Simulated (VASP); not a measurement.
# MoPd under changes of volume

One of the cells (15.073 Å³/atom); the others are scaled copies at fixed shape and fractional positions:

```
Pd Mo
1.0
     2.76324    0.00000    0.00000
    -1.38162    2.39303    0.00000
     0.00000    0.00000    4.55882
Pd Mo
1 1
Direct
  0.33333 0.66667 0.00000
  0.66667 0.33333 0.50000
```

The cell comes from a database or a generator and needn't be the stable form of this composition.

```yaml
Program: VASP 6.6.1
Functional: r2SCAN
Potentials_or_basis: VASP PAW PBE potentials, release 64 (Pd, Mo_sv)
Cutoff: 520 eV
k_mesh: 10 × 10 × 6
Occupations: fermi-dirac, width 0.05 eV
Spin: no spin polarisation
```

| volume (Å³/atom) | energy over the lowest point (meV/atom) | pressure (GPa) |
| --- | --- | --- |
| 14.470 | 20.13 | 11.0 |
| 14.771 | 4.88 | 5.2 |
| 15.073 | 0.00 | 0.0 |
| 15.374 | 4.35 | -4.6 |
| 15.676 | ? | ? |

What does the run at 15.676 Å³/atom give?

Energy over the lowest point 16.92 meV/atom; pressure -8.7 GPa.

Worked out: A Birch-Murnaghan fit of order 2 (a polynomial in V^(-2/3)) to the other rows has its minimum at 15.08 Å³/atom with B0 = V·E''(V) = 247 GPa at fixed shape and positions, which overstates the stiffness. It gives 17.22 meV/atom at 15.676 Å³/atom, against the run's 16.92, and -dE/dV = -8.9 GPa, against -8.7.

Energies are extrapolated to zero smearing.

Caveats: the PAW data sets were made with another functional, which shifts forces and pressure a little.

Run times: 5 timed runs behind this (r2SCAN equation of state; inputs of 2 atoms) took 66 to 81 s of wall time each (median 73 s), on one MPI rank of Intel Xeon 6975P-C (Granite Rapids). Launch command: `mpirun -np 1 vasp_std > vasp.out`. The hosts were shared, so the times are rough.
